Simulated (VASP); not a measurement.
## Nb2SnC with r2SCAN: from relaxation to properties

Aim: relax Nb2SnC, then compute properties on the relaxed cell. The steps: relaxing cell and atoms (r2SCAN), second relaxation, single point with fields (r2SCAN), band structure (r2SCAN), total and projected DOS (r2SCAN), optical spectrum (r2SCAN) and electric field gradients (r2SCAN). The start is a computed cell from the Materials Project.

Calculated with VASP 6.6.1; r2SCAN; plane waves and PAW (Nb_sv, Sn_d, C).

Most raw output is cut from this account.

### 1. Set-up

Before any relaxation, the start is as follows. Symmetry: P6_3/mmc, No. 194, hexagonal system. The conventional cell has a = 3.283 Å, b = 3.283 Å, c = 13.769 Å, α = 90.00°, β = 90.00°, γ = 120.00°. Nb has 3 C at 2.22 Å and 3 Nb at 2.98 Å and 3 Sn at 2.98 Å nearest. Sn has 6 Nb at 2.98 Å and 6 Sn at 3.28 Å nearest. C has 6 Nb at 2.22 Å nearest. Farther neighbours are not listed.

### 2. Relaxing cell and atoms (r2SCAN)

The start need not lie at this functional's minimum. ISIF = 3 frees volume, shape and positions, and EDIFFG sets the threshold on forces and stress at which the search stops. r2SCAN adds the kinetic-energy density, costs more than a GGA and is run with LASPH.

The input, INCAR:

```
SYSTEM = Nb2SnC
PREC = Accurate
ENCUT = 520
EDIFF = 1E-06
NELM = 100
ISMEAR = 0
SIGMA = 0.05
LREAL = .FALSE.
ALGO = Normal
METAGGA = R2SCAN
LASPH = .TRUE.
NBANDS = 54
LORBIT = 11
LWAVE = .FALSE.
LCHARG = .FALSE.
KPAR = 4
IBRION = 2
NSW = 60
ISIF = 3
EDIFFG = -0.01
```

The input, POSCAR:

```
Nb2SnC
1.0
    3.2832070688      0.0000000000      0.0000000000
   -1.6416035344      2.8433407275      0.0000000000
    0.0000000000      0.0000000000     13.7686115800
Nb Sn C
4 2 2
Direct
    0.3333333300      0.6666666700      0.0833157100
    0.3333333300      0.6666666700      0.4166842900
    0.6666666700      0.3333333300      0.5833157100
    0.6666666700      0.3333333300      0.9166842900
    0.3333333300      0.6666666700      0.7500000000
    0.6666666700      0.3333333300      0.2500000000
    0.0000000000      0.0000000000      0.0000000000
    0.0000000000      0.0000000000      0.5000000000
```

The input, KPOINTS:

```
Automatic mesh
0
Gamma
7 7 2
0 0 0
```

The projector-augmented-wave data sets are Nb_sv, Sn_d and C (PBE family, release 64).

Launch:

```
mpirun -np 4 vasp_std
```

Run time: 6.2 min. Hardware: 4 MPI ranks of Intel Xeon Platinum 8488C (Sapphire Rapids), shared host; peak memory 1.2 GiB; 24 min of CPU time.

The k-mesh is coarse for a metal. The PAW data sets were made with PBE, which is usual practice but a small mismatch for other functionals. The run keeps the 24 symmetry operations of its start, so it cannot find a distortion of lower symmetry.

Step by step:

```
step  energy less that of the first step (eV)  largest force (eV/Å)  pressure (GPa)  volume (Å³)
   1                                   0.0000                0.2764           -2.63       128.53
   2                                   0.0532                0.5127            6.10       123.69
   3                                  -0.0161                0.0348            0.05       126.93
   4                                  -0.0161                0.0298            0.10       126.90
   5                                  -0.0163                0.0025            0.04       127.00
```

```
conventional cell, symmetrised  before   after  change
                         a (Å)   3.283   3.273  -0.3 %
                         b (Å)   3.283   3.273  -0.3 %
                         c (Å)  13.769  13.691  -0.6 %
              volume (Å³/atom)   16.07   15.87  -1.2 %
```

The relaxed structure:

```
Nb Sn C
1.0
     3.27282    0.00000    0.00000
    -1.63641    2.83434    0.00000
     0.00000    0.00000   13.69065
Nb Sn C
4 2 2
Direct
  0.33333 0.66667 0.08290
  0.33333 0.66667 0.41710
  0.66667 0.33333 0.58290
  0.66667 0.33333 0.91710
  0.33333 0.66667 0.75000
  0.66667 0.33333 0.25000
  0.00000 0.00000 0.00000
  0.00000 0.00000 0.50000
```

This step gave:

```
electrons                       : 88
bands                           : 54
irreducible k-points            : 16
symmetry operations             : 24
free energy (TOTEN)             : -172.7086 eV
energy at zero smearing         : -172.7080 eV
Fermi energy                    : 11.60 eV
pressure                        : 0.04457 GPa
metallic                        : yes
SCF cycles over all ionic steps : 52
```

It ends with a largest force of 0.002 eV/Å and a pressure of 0.04 GPa.

### 3. Second relaxation

A relaxation keeps the plane waves of the cell it began with, so it is repeated from the new cell, on a basis made for it.

INCAR is that of step 2.

The input, POSCAR:

```
Nb2SnC
1.0
    3.2728173604      0.0000000000      0.0000000000
   -1.6364086802      2.8343429761      0.0000000000
    0.0000000000      0.0000000000     13.6906542537
Nb Sn C
4 2 2
Direct
    0.3333333300      0.6666666700      0.0828976602
    0.3333333300      0.6666666700      0.4171023398
    0.6666666700      0.3333333300      0.5828976602
    0.6666666700      0.3333333300      0.9171023398
    0.3333333300      0.6666666700      0.7500000000
    0.6666666700      0.3333333300      0.2500000000
    0.0000000000      0.0000000000      0.0000000000
    0.0000000000      0.0000000000      0.5000000000
```

KPOINTS is that of step 2.

Launch:

```
mpirun -np 4 vasp_std
```

It took 91 s on 4 MPI ranks; peak memory 1.2 GiB; 5.8 min of CPU time.

Little changed from the start: no atom moved by 0.005 Å and no cell edge by 0.1 %.

This step gave:

| Quantity | Value |
| --- | --- |
| free energy (TOTEN) | -172.7078 eV |
| energy at zero smearing | -172.7072 eV |
| pressure | 0.04019 GPa |
| SCF cycles over all ionic steps | 15 |

It ends with a largest force of 0.002 eV/Å and a pressure of 0.04 GPa. The volume moved by under 0.01 %: the run met its threshold at the first step.

### 4. Single point with fields (r2SCAN)

A single point on the relaxed cell gives a clean self-consistent state, with density, ELF and potential written out.

Changes to INCAR since step 3:

```diff
@@ -14,7 +14,5 @@
 LWAVE = .FALSE.
-LCHARG = .FALSE.
-KPAR = 4
-IBRION = 2
-NSW = 60
-ISIF = 3
-EDIFFG = -0.01
+LCHARG = .TRUE.
+ISIF = 2
+LELF = .TRUE.
+LVHAR = .TRUE.
```

POSCAR is that of step 3.

KPOINTS is that of step 3.

Launch:

```
mpirun -np 4 vasp_std
```

It took 1.7 min on 4 MPI ranks; peak memory 0.7 GiB; 6.4 min of CPU time.

Numbers from this step:

| Property | Result |
| --- | --- |
| SCF cycles | 15 |
| bands | 56 |
| pressure | 0.03873 GPa |

Valence electrons inside each PAW sphere by angular momentum. Sphere charges, by row:

```
atom  s (e)  p (e)  d (e)  tot (e)
 Nb1  2.156  6.033  2.466    10.66
 Nb2  2.156  6.033  2.466    10.66
 Nb3  2.156  6.033  2.466    10.66
 Nb4  2.156  6.033  2.466    10.66
 Sn5  1.138  1.332  10.01    12.48
 Sn6  1.138  1.332  10.01    12.48
  C7  0.896  1.523      0    2.418
  C8  0.896  1.523      0    2.418
```

Valence density in the ac plane at fractional y = 0.333, with atoms of Nb and Sn within 0.2 Å of it. It is the smooth field of the valence electrons, not physical close to the nuclei.

Ten steps, logarithmic in the rise over the least value, from '_' (0.16 × 1e0 e/Å³) to '@' (9.87 × 1e0 e/Å³), each cell a mean:
```
::::::::::::::--==++******++++----
::........::--++**%%%%@@%%%%##**==
::________..::==**##%%%%%%%%##++--
____________....::--========--::..
................________________..
::::------::::....____________....
::::----::::....______________....
..............______........______
..__________..::==++******++==--::
::..______..--++**%%%%%%%%%%##**==
::::::::::::--==**##%%%%%%%%##++==
::--------::::::----========----::
::----------::::....________....::
::--======--::..______________....
::::------::....________________..
______________....................
..__________..::--++******++==--::
::..______..::==**%%@@@@@@@@%%**==
::..______..::==**##%%@@@@%%##++--
..__________..::::--========--::..
..............................____
::----==----::..________________..
::----==----::....____________....
::----------::::................::
```
Columns run along a (3.3 Å), rows up along c (13.7 Å). Atoms in or near the plane, at fractional coordinates: Nb at (0.67, 0.58), Nb at (0.67, 0.92), Sn at (0.67, 0.25).

Electrostatic potential energy in the ac plane at fractional y = 0.333, with atoms of Nb and Sn within 0.2 Å of it. With pseudopotentials it is smooth inside the atoms' cores, unlike the true potential.

Ten even steps from '0' (-77 eV) to '9' (1 eV), each cell a mean:
```
99999998754445678
89999985310000246
99999986421011357
99999999877667889
99999999999999999
88777899999999999
98878899999999999
99999999999999999
99999998764445678
89999985310000246
99999986421011357
99999999877667889
99989999999999999
88777889999999999
98878899999999999
99999999999999999
99999998754334679
89999985200000036
99999986310000147
99999999877667899
99999999999999999
88777889999999999
98778899999999999
99999999999999999
```
Columns run along a (3.3 Å; values clipped at the 3rd and 97th percentile), rows up along c (13.7 Å). Atoms in or near the plane, at fractional coordinates: Nb at (0.67, 0.58), Nb at (0.67, 0.92), Sn at (0.67, 0.25).

ELF in the ac plane at fractional y = 0.333, with atoms of Nb and Sn within 0.2 Å of it. It is the smooth field of the valence electrons, not physical close to the nuclei.

Ten even steps from '0' (0.08) to '9' (0.71), each cell a mean:
```
46887632356776532
12443126999999984
11232115899999973
34555422234443322
55555554432222344
44444444455555544
44444444454444544
55555554221111234
13454212467777531
11232026999889985
23565224799999963
57888753233443223
44444444322222334
12333211123333211
12333211235554311
32111235677777654
54434555554445555
43444345310100145
44444445421111345
54333455666666665
11111123567777642
12343211124443210
22333222223333221
66666654321111235
```
Columns run along a (3.3 Å), rows up along c (13.7 Å). Atoms in or near the plane, at fractional coordinates: Nb at (0.67, 0.58), Nb at (0.67, 0.92), Sn at (0.67, 0.25).

In this run the pressure is 0.04 GPa, small enough to go on.

### 5. Band structure (r2SCAN)

The mesh alone shows little of the dispersion and can miss band extrema, so KPOINTS_OPT adds a path through the symmetry points after the self-consistent cycle.

Changes to INCAR since step 4:

```diff
@@ -11,8 +11,6 @@
 LASPH = .TRUE.
-NBANDS = 54
+NBANDS = 66
 LORBIT = 11
 LWAVE = .FALSE.
-LCHARG = .TRUE.
-ISIF = 2
-LELF = .TRUE.
-LVHAR = .TRUE.
+LCHARG = .FALSE.
+KPAR = 4
```

POSCAR is that of step 4.

KPOINTS is that of step 4.

The input, KPOINTS_OPT:

```
Line mode
12
Line-mode
Reciprocal
  0.00000000   0.00000000   0.00000000 GAMMA
  0.50000000   0.00000000   0.00000000 M

  0.50000000   0.00000000   0.00000000 M
  0.33333333   0.33333333   0.00000000 K

  0.33333333   0.33333333   0.00000000 K
  0.00000000   0.00000000   0.00000000 GAMMA

  0.00000000   0.00000000   0.00000000 GAMMA
  0.00000000   0.00000000   0.50000000 A

  0.00000000   0.00000000   0.50000000 A
  0.50000000   0.00000000   0.50000000 L

  0.50000000   0.00000000   0.50000000 L
  0.33333333   0.33333333   0.50000000 H

  0.33333333   0.33333333   0.50000000 H
  0.00000000   0.00000000   0.50000000 A

  0.50000000   0.00000000   0.50000000 L
  0.50000000   0.00000000   0.00000000 M

  0.33333333   0.33333333   0.00000000 K
  0.33333333   0.33333333   0.50000000 H
```

Launch:

```
mpirun -np 4 vasp_std
```

Run time: 10 min. Hardware: 4 MPI ranks; peak memory 1.5 GiB; 40 min of CPU time.

Spin-orbit coupling is off here; with elements this heavy it splits and shifts levels by tenths of an eV or more.

Numbers from this step:

* bands: 66
* pressure: 0.04154 GPa

The electronic bands at the labelled points (eV, zero at the Fermi level; # counts the bands kept):

```
          point    #13    #14    #15    #16    #17    #18   #19   #20
              Γ  -0.93  -0.93  -0.59  -0.31   0.46   0.46  0.75  0.75
0.45 of the way  -1.49  -1.26  -0.53  -0.27  -0.18   0.42  0.70  1.09
              M  -2.86  -2.79   0.46   0.85   1.32   1.38  1.70  1.85
0.55 of the way  -2.94  -2.32  -1.48  -0.16   0.25   0.56  1.09  1.41
              K  -3.05  -3.05  -1.87  -0.15  -0.15  -0.05  0.77  0.77
0.55 of the way  -1.68  -1.40  -1.16  -0.71   0.24   0.73  0.85  1.04
              Γ  -0.93  -0.93  -0.59  -0.31   0.46   0.46  0.75  0.75
0.45 of the way  -0.94  -0.94  -0.55  -0.34   0.49   0.49  0.71  0.71
              A  -0.94  -0.94  -0.44  -0.44   0.60   0.60  0.60  0.60
0.55 of the way  -1.90  -1.90  -0.21  -0.21   0.23   0.23  1.19  1.19
              L  -2.82  -2.82   0.79   0.79   1.14   1.14  1.83  1.83
0.45 of the way  -2.64  -2.64  -0.55  -0.55   0.41   0.41  1.64  1.64
              H  -2.83  -2.83  -1.11  -1.11  -0.30  -0.30  1.14  1.14
0.55 of the way  -1.44  -1.44  -1.03  -1.03   0.50   0.50  0.97  0.97
              A  -0.94  -0.94  -0.44  -0.44   0.60   0.60  0.60  0.60
      jump to L  -2.82  -2.82   0.79   0.79   1.14   1.14  1.83  1.83
0.45 of the way  -2.84  -2.80   0.57   0.96   1.08   1.30  1.78  1.85
              M  -2.86  -2.79   0.46   0.85   1.32   1.38  1.70  1.85
      jump to K  -3.05  -3.05  -1.87  -0.15  -0.15  -0.05  0.77  0.77
0.45 of the way  -2.93  -2.93  -1.68  -0.42  -0.22  -0.22  0.91  0.91
              H  -2.83  -2.83  -1.11  -1.11  -0.30  -0.30  1.14  1.14
```

Of the projections kept (Nb, Sn, C), the largest for each band there; the rest of the weight can lie on other orbitals:

```
point      #13      #14      #15      #16      #17      #18      #19      #20
    Γ  Nb 1.00  Nb 1.00  Nb 0.95  Nb 0.99  Nb 0.94  Nb 0.94  Nb 0.98  Nb 0.98
    M  Sn 0.50  Sn 0.48  Nb 0.71  Nb 0.82  Nb 0.67  Nb 0.82  Nb 0.96  Nb 0.94
    K  Nb 0.63  Nb 0.63  Nb 0.94  Nb 0.78  Nb 0.78  Nb 0.86  Nb 0.77  Nb 0.77
    Γ  Nb 1.00  Nb 1.00  Nb 0.95  Nb 0.99  Nb 0.94  Nb 0.94  Nb 0.98  Nb 0.98
    A  Nb 1.00  Nb 1.00  Nb 0.97  Nb 0.97  Nb 0.96  Nb 0.96  Nb 0.96  Nb 0.96
    L  Sn 0.49  Sn 0.49  Nb 0.71  Nb 0.71  Nb 0.82  Nb 0.82  Nb 0.94  Nb 0.94
```

There is no gap at this level.

### 6. Total and projected DOS (r2SCAN)

A density of states needs more k-points than a total energy; ISMEAR = -5 takes tetrahedra, and LORBIT projects the states on the PAW spheres. The mesh is finer than in the run before.

Changes to INCAR since step 5:

```diff
@@ -5,3 +5,3 @@
 NELM = 100
-ISMEAR = 0
+ISMEAR = -5
 SIGMA = 0.05
@@ -16 +16,2 @@
 KPAR = 4
+NEDOS = 2001
```

POSCAR is that of step 5.

The input, KPOINTS:

```
Automatic mesh
0
Gamma
10 10 2
0 0 0
```

Launch:

```
mpirun -np 4 vasp_std
```

Elapsed: 4.1 min, on 4 MPI ranks; peak memory 1.4 GiB; 16 min of CPU time.

With tetrahedra the forces and stress of a metal are not exact derivatives of the energy.

This step gave:

- SCF cycles: 16
- irreducible k-points: 28
- free energy (TOTEN): -172.6563 eV
- pressure: 0.09760 GPa
- DOS at the Fermi level: 3.527 states/eV/cell

The density of states has structure finer than the step of the table below, so its rows give means over 0.5 eV, whole bins alone (the curve runs from -12.0 to 1.97 eV). Peaks (eV: height): total -4.37: 16.0, -3.10: 15.1, 0.56: 6.71, 1.30: 6.45; Nb d -4.37: 3.80, -3.10: 4.90, 0.56: 4.21, 1.30: 3.90; Sn p -4.37: 1.11, -3.10: 2.43; C p -5.63: 0.885, -4.59: 2.65, -4.37: 3.29; Nb p -5.63: 0.143, -4.37: 0.700, -3.10: 0.512.

States under -12.0 eV and over 2.0 eV are left out. Table of density of states by energy, zero at the Fermi level; means over each step; 7 of 8 lines; values in states/eV/cell:

```
energy (eV)   total     Nb d     Sn p      C p     Nb p    Sn s     Nb s
      -11.5  6.9e-5        0        0        0        0  3.7e-5        0
      -11.0   0.275  0.00231  0.00249   6.2e-4  0.00606   0.132  0.00500
      -10.5   0.975   0.0185   0.0193  0.00213   0.0221   0.456   0.0119
      -10.0   0.926   0.0254   0.0351  0.00292   0.0154   0.432   0.0134
       -9.5   0.848   0.0283   0.0447  0.00386   0.0114   0.389   0.0148
       -9.0   0.866   0.0331   0.0518  0.00514   0.0108   0.392   0.0164
       -8.5   0.875   0.0398   0.0539  0.00672   0.0107   0.395   0.0170
       -8.0   0.984   0.0514   0.0540  0.00867   0.0123   0.455   0.0180
       -7.5    1.46   0.0931   0.0556   0.0140   0.0187   0.717   0.0212
       -7.0   0.836   0.0762   0.0250   0.0182  0.00855   0.391   0.0144
       -6.5   0.815    0.140   0.0471    0.114  0.00937  0.0159   0.0692
       -6.0    4.44    0.846    0.199    0.711   0.0894   0.105    0.353
       -5.5    3.26    0.696   0.0997    0.596   0.0869  0.0589    0.217
       -5.0    5.02     1.32    0.225     1.01    0.132  0.0837    0.147
       -4.5    9.76     2.80    0.392     2.22    0.322  0.0638   0.0632
       -4.0    3.08    0.670    0.380    0.485    0.120  0.0601  0.00610
       -3.5    2.82    0.661    0.540    0.167   0.0932  0.0675   0.0139
       -3.0    9.29     2.88     1.56    0.264    0.327  0.0618   0.0325
       -2.5    4.50     1.80    0.550    0.101   0.0927  0.0338  0.00843
       -2.0    2.04     1.03    0.148   0.0403   0.0175  0.0198  0.00207
       -1.5    1.95    0.999    0.161   0.0317   0.0144  0.0171  0.00256
       -1.0    3.44     1.88    0.254   0.0646   0.0243  0.0236  0.00679
       -0.5    3.92     2.18    0.282   0.0939   0.0288  0.0402  0.00959
        0.0    3.64     2.01    0.273    0.119   0.0275  0.0606   0.0116
        0.5    5.74     3.47    0.338    0.132   0.0488  0.0567   0.0201
        1.0    4.08     2.48    0.207    0.109   0.0475  0.0423   0.0191
        1.5    5.18     3.28    0.252    0.136   0.0514  0.0852   0.0271
```

Force by atom:

```
atom  x (eV/Å)  y (eV/Å)  z (eV/Å)    size
 Nb1    0.0000    0.0000   -0.0676  0.0676
 Nb2    0.0000    0.0000    0.0676  0.0676
 Nb3    0.0000    0.0000   -0.0676  0.0676
 Nb4    0.0000    0.0000    0.0676  0.0676
 Sn5    0.0000    0.0000    0.0000  0.0000
 Sn6    0.0000    0.0000    0.0000  0.0000
  C7    0.0000    0.0000    0.0000  0.0000
  C8    0.0000    0.0000    0.0000  0.0000
```

The finer mesh and the other smearing move the Fermi level by +0.00 eV from the 7×7×2 run, a small shift, which tests the Fermi level alone. Of the states within 0.3 eV of the Fermi level, the largest shares in the PAW spheres are Nb d 55 % and Sn p 7 %. The rest lies in smaller channels or between the spheres.

(Part 1 of 2 ends here.)

[Lines on the potential files, build, host, timing and source positions are cut from VASP's logs without a mark.]

[Logs are printed without paths, hosts, clocks, repeated set-up lines and the standing remarks that a program may print on its own settings, such as how far it seeks lower states.]

[Hosts, paths, dates, database ids (printed as entryN), source tags and the programs' standing remarks are cut or masked in the printed files.]

[A measured line is paired with the nearest computed mode of its activity, which favours agreement.]

[In band tables of VASP the shares of atoms and orbitals are scaled to a sum of 1 inside the atoms' spheres.]
